# ZnS in VASP: affordable dielectric constant and Born charges for a hybrid

## System and target

We treat zinc-blende ZnS, two atoms in the primitive cell, with PBE and the recommended PAW potentials in VASP. ZnS is a wide-gap semiconductor used as the host of light-emitting layers in thin-film electroluminescent displays. Each point computes the response to an electric field with the ions clamped, which gives the electronic dielectric constant and the Born effective charges. We want the cheapest settings that bring the mean dielectric constant within 0.2 and the largest Born charge within 0.02 e of their converged values. The dielectric constant is to set the exact-exchange share of a hybrid, commonly taken as its inverse. PBE makes the gap of ZnS too small and so tends to screen too strongly, which biases that share low however well the settings are converged.

## Approach

We start at the lowest cutoff, 250 eV, and refine the k mesh there, because the response sums over transitions across the whole zone and should depend on the mesh more than on the basis. With a mesh in hand we raise the cutoff, then repeat part of the mesh series at a higher cutoff to see whether the two settings act independently. Last we loosen the stopping threshold of the electronic cycle, which could save iterations at no loss. The exchange share needs only the dielectric constant; the Born charge has the tighter tolerance and serves as a second check on the response. ZnS has a gap, so the narrow Gaussian smearing should leave the occupations whole and needs no test.

## Step 1: Coarse meshes at low cutoff

Five meshes from 5×5×5 to 10×10×10 at 250 eV show how much sampling the response needs while each run is small. The dielectric constant should move more than the Born charge.

Held in this round: ENCUT 250 eV; EDIFF 1e-08 eV; PREC Accurate; LREAL .FALSE.

| k mesh | plane waves | irreducible k points | electronic dielectric constant (mean) | largest Born effective charge (mean of the diagonal) (e) | iterations | CPU time |
| --- | --- | --- | --- | --- | --- | --- |
| 5×5×5 | 359 | 10 | 6.777 | 2.141 | 121 | 26 s |
| 6×6×6 | 366 | 16 | 6.296 | 2.056 | 121 | 35 s |
| 7×7×7 | 363 | 20 | 6.082 | 2.023 | 119 | 42 s |
| 8×8×8 | 363 | 29 | 5.983 | 2.009 | 120 | 64 s |
| 10×10×10 | 364 | 47 | 5.913 | 2.002 | 114 | 94 s |

Held in all points: SIGMA 0.01 eV; smearing (ISMEAR) Gaussian (0); LASPH .TRUE.; NELM 100; ALGO Normal.

Program: VASP 6.6.1. Hardware: 1 MPI rank on Intel Xeon Platinum 8488C (Sapphire Rapids), shared host, where equal work scatters by about 50 % in time. Launched as `mpirun -np 1 vasp_std > vasp.out`.

In the order of the rows, peak memory: 0.13, 0.14, 0.14, 0.15, 0.19 GiB. In all rows, bands: 13.

Both quantities fall steadily as the mesh is refined. The dielectric constant moves more in absolute terms, but the Born charge is the stricter test: at 7×7×7 it still lies 0.021 e above the 10×10×10 value, just outside its tolerance, while the dielectric constant is already inside. At 8×8×8 the gaps shrink to 0.070 and 0.008 e, for about three fifths of the densest mesh's k points. The iterations exceed NELM because they add up the ground-state and response cycles.

## Step 2: Raising the cutoff

We keep 8×8×8, the coarsest mesh within both tolerances of the densest so far, and raise the cutoff from 300 to 600 eV to see what the small basis at 250 eV costs in accuracy.

Fixed here: k mesh 8×8×8; EDIFF 1e-08 eV; PREC Accurate; LREAL .FALSE.

| ENCUT | plane waves | electronic dielectric constant (mean) | largest Born effective charge (mean of the diagonal) (e) | iterations | CPU time |
| --- | --- | --- | --- | --- | --- |
| 300 eV | 483 | 6.002 | 2.013 | 124 | 77 s |
| 350 eV | 604 | 6.004 | 2.015 | 130 | 70 s |
| 400 eV | 728 | 6.002 | 2.016 | 131 | 2.2 min |
| 500 eV | 1018 | 5.999 | 2.016 | 129 | 2.9 min |
| 600 eV | 1363 | 5.999 | 2.016 | 125 | 3.2 min |

In the order of the rows, peak memory: 0.18, 0.19, 0.22, 0.25, 0.32 GiB.

The cutoff hardly matters here. Going from 250 to 600 eV raises the dielectric constant by 0.016 and the Born charge by 0.007 e, both inside the tolerances, while the plane waves nearly quadruple. For the Born charge, though, that basis error is about as large as what the mesh leaves between 8×8×8 and 10×10×10, and of opposite sign, so at 250 eV the two partly offset each other.

## Step 3: Denser meshes, better basis

At 350 eV, where the basis error is down to about 0.001 e, we repeat the mesh series and extend it to 12×12×12. This tests whether mesh and cutoff act independently and whether 10×10×10 was a fair reference.

Other settings: ENCUT 350 eV; EDIFF 1e-08 eV; PREC Accurate; LREAL .FALSE.

| k mesh | plane waves | irreducible k points | electronic dielectric constant (mean) | largest Born effective charge (mean of the diagonal) (e) | iterations | CPU time |
| --- | --- | --- | --- | --- | --- | --- |
| 6×6×6 | 598 | 16 | 6.317 | 2.062 | 136 | 42 s |
| 7×7×7 | 598 | 20 | 6.103 | 2.029 | 124 | 81 s |
| 10×10×10 | 600 | 47 | 5.933 | 2.007 | 128 | 1.8 min |
| 12×12×12 | 604 | 72 | 5.915 | 2.006 | 127 | 2.8 min |

In the order of the rows, peak memory: 0.16, 0.18, 0.24, 0.33 GiB.

Mesh and cutoff act almost independently: going from 250 to 350 eV adds 0.020 to 0.021 to the dielectric constant on every mesh run at both cutoffs. Beyond 10×10×10 little changes, so that mesh was a fair reference. Against 12×12×12 at 350 eV, 7×7×7 misses the Born charge by 0.023 e; at 250 eV the same mesh would pass, but only because the small basis lowers the value. We therefore stay with 8×8×8.

## Step 4: Loosening the stopping threshold

With 8×8×8 and 350 eV held, so that the tight run already made serves for comparison, we loosen the threshold from 1e-07 to 1e-04 eV. Fewer iterations should cut the cost; the question is when the response suffers.

Other settings: ENCUT 350 eV; k mesh 8×8×8; PREC Accurate; LREAL .FALSE.

| EDIFF | electronic dielectric constant (mean) | largest Born effective charge (mean of the diagonal) (e) | iterations | CPU time |
| --- | --- | --- | --- | --- |
| 1e-07 eV | 6.004 | 2.015 | 115 | 63 s |
| 1e-06 eV | 6.004 | 2.015 | 106 | 64 s |
| 1e-05 eV | 6.004 | 2.016 | 81 | 49 s |
| 1e-04 eV | 6.004 | 2.016 | 73 | 50 s |

Loosening the threshold to 1e-04 eV cuts the iterations from 130 to 73 and leaves both quantities unchanged within 0.001. We adopt that setting with 350 eV and 8×8×8. Against 12×12×12 at the same cutoff, the mesh leaves errors of 0.088 in the dielectric constant and 0.010 e in the Born charge, about half of each tolerance; the basis adds little. The 250 eV run on this mesh also passes, and with the loose threshold it would probably be cheaper still; we didn't test that, and prefer a basis whose error doesn't mask that of the mesh. For the hybrid, the exchange share comes to about 0.17 on either mesh, so a denser one would buy nothing useful. We would recheck the loose threshold for larger cells or small gaps.

## Estimate of the limit

We start from 12×12×12 at 350 eV and add what the mesh and the basis still lack. The last two mesh steps in the dielectric constant, −0.071 and −0.018, have a ratio of about 0.25; if later steps shrink alike, −0.018 × 0.25 / 0.75 ≈ −0.006 remains. Going from 350 to 600 eV adds −0.005, taken from 8×8×8 since the two settings act almost independently. The sum is 5.915 − 0.006 − 0.005 ≈ 5.90, with an error bar of ±0.01. For the Born charge the steps −0.008 and −0.002 leave about −0.001, and the basis adds +0.001: 2.006 − 0.001 + 0.001 = 2.006 e, ±0.002 e.

## How the choice holds up

Withheld until this point were a reference run, and the rest of a grid of 39 points, of which 18 were used above.

|  | ENCUT | k mesh | EDIFF | plane waves | irreducible k points | electronic dielectric constant (mean) | largest Born effective charge (mean of the diagonal) (e) | iterations | CPU time |
| --- | --- | --- | --- | --- | --- | --- | --- | --- | --- |
| reference run | 800 eV | 12×12×12 | 1e-08 eV | 2085 | 72 | 5.911 | 2.006 | 128 | 16 min |
| adopted | 350 eV | 8×8×8 | 1e-04 eV | 604 | 29 | 6.004, +0.093 | 2.016, +0.009 | 73 | 50 s |

Alike in these rows: PREC Accurate; LREAL .FALSE.

Differences are taken against the reference run. Against it the adopted point is off by less than the tolerance. 23 of the 39 points lie within the tolerance. The reference run took 20 times the adopted point's time. The grid point whose settings come closest to the reference's (it has k mesh 10×10×10) differs from it by +0.018 and +0.002 e. The grid's steps nearest to the reference (in brackets, settings that differ from the reference): k mesh from 10×10×10 to 12×12×12 (at ENCUT 500 eV): −0.018 and −0.002 e. A further 1 point that was run is left out of the grid: settings that had no effect, changed the model, met a known fault of the program or were cut off by the clock. All points used took 26 min of CPU time.

## Assessment

The chosen settings serve to set the exchange share of a hybrid for this ZnS cell, and they give Born charges converged to 0.02 e. They don't give the static dielectric constant, which also needs the response of the ions.

The adopted point lies 0.093 and 0.009 e above the reference, roughly half of each tolerance, at a twentieth of its time. Nearly all of that error comes from the mesh. Our estimate of the Born charge agrees with the reference; that of the dielectric constant, 5.90 ± 0.01, lies about 0.01 below it, at the edge of the error bar. Before rounding it was 5.904, which is 0.007 low, mostly because it allows for meshes beyond the reference's own 12×12×12. That last correction is extrapolated, not tested.

We were generous with the cutoff: 250 eV on the same mesh passes as well, with about two fifths fewer plane waves, though we didn't combine it with the loose threshold. But 250 eV lies below the default cutoff of either potential; 300 eV lies above both, passes too and would be the safer saving. Going down to 7×7×7 is where we would draw the line. It passes at 250 eV and, at the very edge of the Born-charge tolerance, at 300 eV, but only because the small basis lowers the Born charge; from 350 eV upwards it fails. Normal precision changes neither quantity and real-space projection brings no gain, so apart from the cutoff the grid shows no large saving that we missed. Most of the saving over the reference comes from the lower cutoff and the coarser mesh. The loose threshold removed over 40 % of the iterations, worth less than a factor of two, and we tried it on one mesh and cutoff only.
